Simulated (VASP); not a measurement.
# Sc3InC (Pm-3m) in VASP: further runs

The runs below take Sc3InC through single point, with LDA, PBEsol+D3(BJ), PBEsol.

All numbers are computed with VASP 6.6.1; they aren't measurements. Logs are shortened: lines on timing, memory, paths and dates and some standing lists are left out, and cuts for length are marked.

## (1) The cell of the first run

It takes space group Pm-3m (No. 221, cubic). The conventional cell has a = 4.456 Å, b = 4.456 Å, c = 4.456 Å, α = 90.00°, β = 90.00°, γ = 90.00°. Within 2.9 Å of Sc (site symmetry 4/mmm) lie 2 C at 2.23 Å. Within 4.1 Å of In (site symmetry m-3m) lie 12 Sc at 3.15 Å and 8 C at 3.86 Å. C (site symmetry m-3m) has 6 Sc at 2.23 Å within 2.9 Å.

## (2) Single point, LDA

INCAR reads:

```
SYSTEM = Sc3InC
PREC = Accurate
ENCUT = 520
EDIFF = 1E-6
ISMEAR = 1
SIGMA = 0.1
LREAL = .FALSE.
LASPH = .TRUE.
NELM = 60
ALGO = Normal
ISIF = 2
LWAVE = .FALSE.
LCHARG = .TRUE.
GGA = CA
LELF = .TRUE.
LVHAR = .TRUE.
NBANDS = 33
```

KPOINTS reads:

```
regular mesh
0
G
  6 6 6
  0 0 0
```

POSCAR reads:

```
Sc3InC
1.0
    4.4555967321      0.0000000000      0.0000000000
    0.0000000000      4.4555967321      0.0000000000
    0.0000000000      0.0000000000      4.4555967321
Sc In C
3 1 1
Direct
    0.5000000000      0.0000000000      0.5000000000
    0.0000000000      0.5000000000      0.5000000000
    0.5000000000      0.5000000000      0.0000000000
    0.0000000000      0.0000000000      0.0000000000
    0.5000000000      0.5000000000      0.5000000000
```

Potentials or basis: VASP PAW LDA potentials, release 64 (Sc_sv, In_d, C).

The run is started by

```
> cat potpaw_LDA.64/Sc_sv/POTCAR potpaw_LDA.64/In_d/POTCAR potpaw_LDA.64/C/POTCAR > POTCAR
> mpirun -np 1 vasp_std > vasp.out
```

OUTCAR:

```text
SYSTEM = Sc3InC
   PREC = Accurate
   ENCUT = 520
   EDIFF = 1E-6
   ISMEAR = 1
   LREAL = .FALSE.
   LASPH = .TRUE.
   NELM = 60
   ISIF = 2
   GGA = CA

 ion  position               nearest neighbor table
   1  0.500  0.000  0.500-   5 2.23   5 2.23   4 3.15   2 3.15   3 3.15   4 3.15   2 3.15   3 3.15
                             3 3.15   3 3.15   2 3.15   4 3.15   4 3.15   2 3.15
   2  0.000  0.500  0.500-   5 2.23   5 2.23   4 3.15   1 3.15   3 3.15   4 3.15   1 3.15   4 3.15
                             4 3.15   1 3.15   3 3.15   3 3.15   3 3.15   1 3.15
   3  0.500  0.500  0.000-   5 2.23   5 2.23   4 3.15   1 3.15   1 3.15   2 3.15   2 3.15   1 3.15
                             4 3.15   1 3.15   2 3.15   4 3.15   2 3.15   4 3.15
   4  0.000  0.000  0.000-   1 3.15   2 3.15   3 3.15   1 3.15   2 3.15   2 3.15   3 3.15   2 3.15
                             1 3.15   3 3.15   1 3.15   3 3.15
   5  0.500  0.500  0.500-   1 2.23   2 2.23   3 2.23   3 2.23   1 2.23   2 2.23

  LATTYP: Found a simple cubic cell.
 ALAT       =     4.4555967321

  Lattice vectors:

 A1 = (   4.4555967321,   0.0000000000,   0.0000000000)
 A2 = (   0.0000000000,   4.4555967321,   0.0000000000)
 A3 = (   0.0000000000,   0.0000000000,   4.4555967321)

Analysis of symmetry for initial positions (statically):
=====================================================================
 Subroutine PRICEL returns:
 Original cell was already a primitive cell.

 Routine SETGRP: Setting up the symmetry group for a
 simple cubic supercell.

 Subroutine GETGRP returns: Found 48 space group operations
 (whereof 48 operations were pure point group operations)
 out of a pool of 48 trial point group operations.

The static configuration has the point symmetry O_h .

Analysis of symmetry for dynamics (positions and initial velocities):
=====================================================================
 Subroutine PRICEL returns:
 Original cell was already a primitive cell.

 Routine SETGRP: Setting up the symmetry group for a
 simple cubic supercell.

 Subroutine GETGRP returns: Found 48 space group operations
 (whereof 48 operations were pure point group operations)
 out of a pool of 48 trial point group operations.

The dynamic configuration has the point symmetry O_h .

 Subroutine INISYM returns: Found 48 space group operations
 (whereof 48 operations are pure point group operations),
 and found     1 'primitive' translations

----------------------------------------------------------------------------------------

[... 97 lines left out ...]
   IBRION =     -1    ionic relax: 0-MD 1-quasi-New 2-CG
   NFREE  =      0    steps in history (QN), initial steepest desc. (CG)
   ISIF   =      2    stress and relaxation
   ISYM   =      2    0-nonsym 1-usesym 2-fastsym
   POTIM  = 0.5000    time-step for ionic-motion
   TEBEG  =    0.0;   TEEND  =   0.0 temperature during run
   PSTRESS=    0.0 pullay stress
   NELECT =      50.0000    total number of electrons
   NUPDOWN=      -1.0000    fix difference up-down
   EMIN   =  10.00;   EMAX   =-10.00  energy-range for DOS
   EFERMI =   0.00;   METHOD = LEGACY
   ISMEAR =     1;   SIGMA  =   0.10  broadening in eV -4-tet -1-fermi 0-gaus
   EFERMI_NEDOS =   21; number of points for ismear=-14 and -15
   IALGO  =     38    algorithm
   IMIX   =      4    mixing-type and parameters
     AMIX     =   0.40;   BMIX     =  1.00
     AMIX_MAG =   1.60;   BMIX_MAG =  1.00
  volume/ion in A,a.u.               =      17.69       119.38
  Fermi-wavevector in a.u.,A,eV,Ry     =   1.353606  2.557945 24.929266  1.832249
  Thomas-Fermi vector in A             =   2.480847
   LORBIT       =      0    0 simple, 1 ext, 2 COOP (PROOUT), +10 PAW based schemes
   GGA     = CA    functional components
   LHFCALC =     F    Hartree Fock is set to
   AEXX    =    0.0000 exact exchange contribution
   IVDW    =     0    specifies the selected vdW correction
   LEPSILON=     F    determine dielectric tensor
   LRPA    =     F    only Hartree local field effects (RPA)
 non-spin polarized calculation
 Methfessel and Paxton  Order N= 1 SIGMA  =   0.10
  energy-cutoff  :      520.00
  volume of cell :       88.45
 maximum number of plane-waves:      2408
 NGX is ok and might be reduce to    36
   NGX = 17   NGY = 17   NGZ = 17

 number of electron      49.9999999 magnetization

 Free energy of the ion-electron system (eV)
  ---------------------------------------------------
  ext. energy  EPLUGINS =         0.00000000
  ---------------------------------------------------
  free energy    TOTEN  =       -37.24971361 eV

  energy without entropy =      -37.24866968  energy(sigma->0) =      -37.24936563

 E-fermi :   5.5056     XC(G=0): -11.2310

 val. band max:        5.4876123705   @ k =   0.1667   0.0000   0.0000
 cond. band min:       5.5917064131   @ k =   0.0000   0.0000   0.0000
 fundamental gap:      0.1040940426
 Fermi energy:         5.5055693399

 k-point     1 :       0.0000    0.0000    0.0000
  band No.  band energies     occupation
      1     -42.7360      2.00000
      2     -42.6306      2.00000
      3     -42.6306      2.00000
      4     -21.9118      2.00000
      5     -21.9118      2.00000
      6     -21.9118      2.00000
[... 709 lines left out ...]
     32       8.8603      0.00000
     33       8.8603      0.00000

------------------------ aborting loop because EDIFF is reached ----------------------------------------

  FORCE on cell =-STRESS in cart. coord.  units (eV):
  Direction    XX          YY          ZZ          XY          YZ          ZX
  --------------------------------------------------------------------------------------
  -------------------------------------------------------------------------------------
  Total        0.2471382      0.2471382      0.2471382     -0.0000000      0.0000000     -0.0000000
  in kB        4.4764402      4.4764402      4.4764402     -0.0000000      0.0000000     -0.0000000
  external PRESSURE =       4.4764402 kB  Pullay stress =       0.0000000 kB

 VOLUME and BASIS-vectors are now :
 -----------------------------------------------------------------------------
  energy-cutoff  :      520.00
  volume of cell :       88.45
      direct lattice vectors                 reciprocal lattice vectors
     4.455596732  0.000000000  0.000000000     0.224436829  0.000000000  0.000000000
     0.000000000  4.455596732  0.000000000     0.000000000  0.224436829  0.000000000
     0.000000000  0.000000000  4.455596732     0.000000000  0.000000000  0.224436829

 POSITION                                       TOTAL-FORCE (eV/Angst)
 -----------------------------------------------------------------------------------
      2.22780      0.00000      2.22780         0.000000      0.000000      0.000000
      0.00000      2.22780      2.22780         0.000000      0.000000      0.000000
      2.22780      2.22780      0.00000         0.000000      0.000000      0.000000
      0.00000      0.00000      0.00000         0.000000      0.000000      0.000000
      2.22780      2.22780      2.22780         0.000000      0.000000      0.000000
 -----------------------------------------------------------------------------------
    total drift:                                0.000000      0.000000      0.000000

  FREE ENERGIE OF THE ION-ELECTRON SYSTEM (eV)
  ---------------------------------------------------
  free  energy   TOTEN  =       -37.2497136087 eV

  energy  without entropy=      -37.2486696811  energy(sigma->0) =      -37.24936563
```

OSZICAR:

```text
N       E                     dE             d eps       ncg     rms          rms(c)
DAV:   1     0.880483354956E+03    0.88048E+03   -0.22414E+04  1328   0.185E+03
DAV:   2     0.530959946049E+02   -0.82739E+03   -0.81273E+03  1704   0.718E+02
DAV:   3    -0.393617113991E+02   -0.92458E+02   -0.89901E+02  2086   0.304E+02
DAV:   4    -0.458306521764E+02   -0.64689E+01   -0.63822E+01  2184   0.679E+01
DAV:   5    -0.461337112583E+02   -0.30306E+00   -0.30249E+00  2320   0.170E+01    0.193E+01
DAV:   6    -0.375548361158E+02    0.85789E+01   -0.47843E+01  2067   0.422E+01    0.637E+00
DAV:   7    -0.373681891585E+02    0.18665E+00   -0.23446E+00  2120   0.111E+01    0.358E+00
DAV:   8    -0.372780733501E+02    0.90116E-01   -0.70927E-01  2020   0.433E+00    0.112E+00
DAV:   9    -0.372530139990E+02    0.25059E-01   -0.21720E-01  2216   0.222E+00    0.547E-01
DAV:  10    -0.372499357727E+02    0.30782E-02   -0.18256E-02  1901   0.102E+00    0.214E-01
DAV:  11    -0.372497185544E+02    0.21722E-03   -0.43466E-03  2248   0.325E-01    0.757E-02
DAV:  12    -0.372497141622E+02    0.43922E-05   -0.14144E-04  2231   0.996E-02    0.268E-02
DAV:  13    -0.372497147960E+02   -0.63378E-06   -0.12299E-05  1744   0.321E-02    0.674E-03
DAV:  14    -0.372497135894E+02    0.12066E-05   -0.69154E-06  1631   0.188E-02    0.279E-03
DAV:  15    -0.372497136087E+02   -0.19288E-07   -0.37532E-07  1128   0.776E-03
   1 F= -.37249714E+02 E0= -.37249366E+02  d E =-.104393E-02
```

Run time: 25 s. Hardware: 1 thread of Intel Xeon 6975P-C (Granite Rapids), shared host; peak memory 0.2 GiB.

Results:

* Free energy: -37.2497 eV
* Pressure: 0.4 GPa
* Band gap on the k mesh: zero (bands 25 and 26 overlap by 0.10 eV)

Levels at points of the mesh, in eV from the Fermi level:
| k point | band 21 | band 22 | band 23 | band 24 | band 25 | band 26 | band 27 | band 28 | band 29 | band 30 |
| --- | --- | --- | --- | --- | --- | --- | --- | --- | --- | --- |
| (0.00, 0.00, 0.00) | -0.85 | -0.85 | -0.23 | -0.23 | 0.09 | 0.09 | 0.09 | 2.76 | 2.76 | 2.76 |
| (0.50, 0.00, 0.00) | -2.16 | -1.25 | -1.25 | -0.39 | -0.39 | 0.41 | 0.93 | 1.88 | 2.32 | 2.82 |
| (0.50, 0.50, 0.00) | -3.65 | -1.82 | -1.16 | -1.16 | -0.48 | 1.59 | 1.59 | 1.75 | 1.75 | 2.36 |
| (0.50, 0.50, 0.50) | -3.59 | -3.59 | -0.72 | -0.72 | -0.72 | 1.61 | 1.61 | 1.61 | 1.83 | 1.83 |

Caveat: spin-orbit coupling is left out, which moves the levels of the heavy elements.

## (3) Single point, PBEsol+D3(BJ)

INCAR reads:

```
SYSTEM = Sc3InC
ALGO = Normal
EDIFF = 1E-6
ENCUT = 520
GGA = PS
ISIF = 2
ISMEAR = 1
IVDW = 12
LASPH = .TRUE.
LCHARG = .TRUE.
LELF = .TRUE.
LREAL = .FALSE.
LVHAR = .TRUE.
LWAVE = .FALSE.
NBANDS = 33
NELM = 100
PREC = Accurate
SIGMA = 0.1
```

KPOINTS reads:

```
k-points
0
G
  6 6 6
  0 0 0
```

POSCAR: that of step 2 with these lines changed.

```diff
@@ -2,5 +2,5 @@
 1.0
-    4.4555967321      0.0000000000      0.0000000000
-    0.0000000000      4.4555967321      0.0000000000
-    0.0000000000      0.0000000000      4.4555967321
+    4.4530178871      0.0000000000      0.0000000000
+    0.0000000000      4.4530178871      0.0000000000
+    0.0000000000      0.0000000000      4.4530178871
 Sc In C
```

Potentials or basis: VASP PAW PBE potentials, release 64 (Sc_sv, In_d, C).

The run is started by

```
> cat potpaw_PBE.64/Sc_sv/POTCAR potpaw_PBE.64/In_d/POTCAR potpaw_PBE.64/C/POTCAR > POTCAR
> mpirun -np 1 vasp_std > vasp.out
```

OUTCAR:

```text
SYSTEM = Sc3InC
   EDIFF = 1E-6
   ENCUT = 520
   GGA = PS
   ISIF = 2
   ISMEAR = 1
   IVDW = 12
   LASPH = .TRUE.
   LREAL = .FALSE.
   NELM = 100
   PREC = Accurate
 IVDW          = 12

 ion  position               nearest neighbor table
   1  0.500  0.000  0.500-   5 2.23   5 2.23   4 3.15   2 3.15   3 3.15   4 3.15   2 3.15   3 3.15
                             3 3.15   3 3.15   2 3.15   4 3.15   4 3.15   2 3.15
   2  0.000  0.500  0.500-   5 2.23   5 2.23   4 3.15   1 3.15   3 3.15   4 3.15   1 3.15   4 3.15
                             4 3.15   1 3.15   3 3.15   3 3.15   3 3.15   1 3.15
   3  0.500  0.500  0.000-   5 2.23   5 2.23   4 3.15   1 3.15   1 3.15   2 3.15   2 3.15   1 3.15
                             4 3.15   1 3.15   2 3.15   4 3.15   2 3.15   4 3.15
   4  0.000  0.000  0.000-   1 3.15   2 3.15   3 3.15   1 3.15   2 3.15   2 3.15   3 3.15   2 3.15
                             1 3.15   3 3.15   1 3.15   3 3.15
   5  0.500  0.500  0.500-   1 2.23   2 2.23   3 2.23   3 2.23   1 2.23   2 2.23

  LATTYP: Found a simple cubic cell.
 ALAT       =     4.4530178871

  Lattice vectors:

 A1 = (   4.4530178871,   0.0000000000,   0.0000000000)
 A2 = (   0.0000000000,   4.4530178871,   0.0000000000)
 A3 = (   0.0000000000,   0.0000000000,   4.4530178871)

Analysis of symmetry for initial positions (statically):
[... 180 lines left out ...]
 Fermi energy:         5.6373000514

 k-point     1 :       0.0000    0.0000    0.0000
  band No.  band energies     occupation
      1     -42.9815      2.00000
      2     -42.8790      2.00000
      3     -42.8790      2.00000
      4     -21.9057      2.00000
      5     -21.9057      2.00000
      6     -21.9057      2.00000
[... 709 lines left out ...]
     32       9.0440      0.00000
     33       9.0440      0.00000

------------------------ aborting loop because EDIFF is reached ----------------------------------------

 Edisp (eV)   -2.01271

 E8    (eV) :    -1.4119

  FORCE on cell =-STRESS in cart. coord.  units (eV):
  Direction    XX          YY          ZZ          XY          YZ          ZX
  --------------------------------------------------------------------------------------
  -------------------------------------------------------------------------------------
  Total       0.15183     0.15183     0.15183     0.00000     0.00000     0.00000
  in kB       2.75498     2.75498     2.75498     0.00000     0.00000     0.00000
  external pressure =        2.75 kB  Pullay stress =        0.00 kB

 VOLUME and BASIS-vectors are now :
 -----------------------------------------------------------------------------
  energy-cutoff  :      520.00
  volume of cell :       88.30
      direct lattice vectors                 reciprocal lattice vectors
     4.453017887  0.000000000  0.000000000     0.224566805  0.000000000  0.000000000
     0.000000000  4.453017887  0.000000000     0.000000000  0.224566805  0.000000000
     0.000000000  0.000000000  4.453017887     0.000000000  0.000000000  0.224566805

 POSITION                                       TOTAL-FORCE (eV/Angst)
 -----------------------------------------------------------------------------------
      2.22651      0.00000      2.22651         0.000000      0.000000      0.000000
      0.00000      2.22651      2.22651         0.000000      0.000000      0.000000
      2.22651      2.22651      0.00000         0.000000      0.000000      0.000000
      0.00000      0.00000      0.00000         0.000000      0.000000      0.000000
      2.22651      2.22651      2.22651         0.000000      0.000000      0.000000
 -----------------------------------------------------------------------------------
    total drift:                                0.000000      0.000000      0.000000

  FREE ENERGIE OF THE ION-ELECTRON SYSTEM (eV)
  ---------------------------------------------------
  free  energy   TOTEN  =       -38.0299083442 eV

  energy  without entropy=      -38.0287993703  energy(sigma->0) =      -38.02953869
```

stdout:

```text
POSCAR found type information on POSCAR ScInC
 POSCAR found :  3 types and       5 ions
 scaLAPACK will be used
 -----------------------------------------------------------------------------
|                                                                             |
|                                                                             |
|     You enforced a specific xc type in the INCAR file but a different       |
|     I HOPE YOU KNOW WHAT YOU ARE DOING!                                     |
|                                                                             |
 -----------------------------------------------------------------------------

 LDA part: xc-table for (Slater+PW92), standard interpolation
 POSCAR, INCAR and KPOINTS ok, starting setup
 FFT: planning ... GRIDC
 FFT: planning ... GRID_SOFT
 FFT: planning ... GRID
 WAVECAR not read
 entering main loop
```

It took 32 s on 1 thread of Intel Xeon 6975P-C (Granite Rapids), shared host; peak memory 0.24 GiB.

What came out:

```yaml
Free_energy: -38.0299 eV
Pressure: 0.3 GPa
Band_gap_on_the_k_mesh: zero (bands 25 and 26 overlap by 0.13 eV)
Dispersion_energy_per_atom: -0.403 eV
```

Caveat: the PAW data sets were made with another functional, which shifts forces and pressure a little; spin-orbit coupling is left out, which moves the levels of the heavy elements.

## (4) Single point, PBEsol

This run uses another cell than the first one, of 18.25 Å³/atom.

INCAR reads:

```
ALGO = Normal
EDIFF = 1E-6
ENCUT = 520
GGA = PS
ISIF = 2
ISMEAR = 1
LASPH = T
LCHARG = F
LREAL = F
LWAVE = F
NBANDS = 33
NELM = 100
PREC = Accurate
SIGMA = 0.1
```

KPOINTS reads:

```
k-points
0
Gamma
  6 6 6
```

POSCAR: that of step 3 with these lines changed.

```diff
@@ -2,5 +2,5 @@
 1.0
-    4.4530178871      0.0000000000      0.0000000000
-    0.0000000000      4.4530178871      0.0000000000
-    0.0000000000      0.0000000000      4.4530178871
+    4.5024640577      0.0000000000      0.0000000000
+    0.0000000000      4.5024640577      0.0000000000
+    0.0000000000      0.0000000000      4.5024640577
 Sc In C
```

The run is started by

```
> cat potpaw_PBE.64/Sc_sv/POTCAR potpaw_PBE.64/In_d/POTCAR potpaw_PBE.64/C/POTCAR > POTCAR
> mpirun -np 1 vasp_std > vasp.out
```

Wall time 27 s (1 thread of Intel Xeon 6975P-C (Granite Rapids), shared host); peak memory 0.23 GiB.

The run converged. Its results:

```
Free energy            : -36.0575 eV
Pressure               : 0.3 GPa
Band gap on the k mesh : zero (bands 25 and 26 overlap by 0.13 eV)
```

Levels at points of the mesh, in eV from the Fermi level:
```csv
k point,band 23,band 24,band 25,band 26,band 27,band 28
"(0.00, 0.00, 0.00)",-0.24,-0.24,0.11,0.11,0.11,2.65
"(0.50, 0.00, 0.00)",-1.31,-0.40,-0.40,0.43,0.89,1.85
"(0.50, 0.50, 0.00)",-1.15,-1.15,-0.46,1.54,1.54,1.73
"(0.50, 0.50, 0.50)",-0.82,-0.82,-0.82,1.56,1.56,1.56
```

Caveat: the PAW data sets were made with another functional, which shifts forces and pressure a little; spin-orbit coupling is left out, which moves the levels of the heavy elements.

## (5) Summary

| level | potentials or basis | cell | gap on the mesh (eV) | pressure (GPa) |
| --- | --- | --- | --- | --- |
| LDA | VASP PAW LDA potentials, release 64 (Sc_sv, In_d, C) | a = 4.456 Å, 5 atoms | none | 0.4 |
| PBEsol+D3(BJ) | VASP PAW PBE potentials, release 64 (Sc_sv, In_d, C) | a = 4.453 Å, 5 atoms | none | 0.3 |
| PBEsol | VASP PAW PBE potentials, release 64 (Sc_sv, In_d, C) | a = 4.502 Å, 5 atoms | none | 0.3 |

Alike in all rows: task single point; no spin polarisation; k mesh 6 × 6 × 6; cutoff (eV) 520; smearing methfessel-paxton 0.1 eV.

Caveats: spin-orbit coupling is left out, which moves the levels of the heavy elements; the PAW data sets were made with another functional, which shifts forces and pressure a little (at least some runs).

Total energies depend on the potentials used, so only differences within one code and one set of settings carry meaning.

The gap in the log of VASP goes by the Fermi energy; the results here count the filled bands.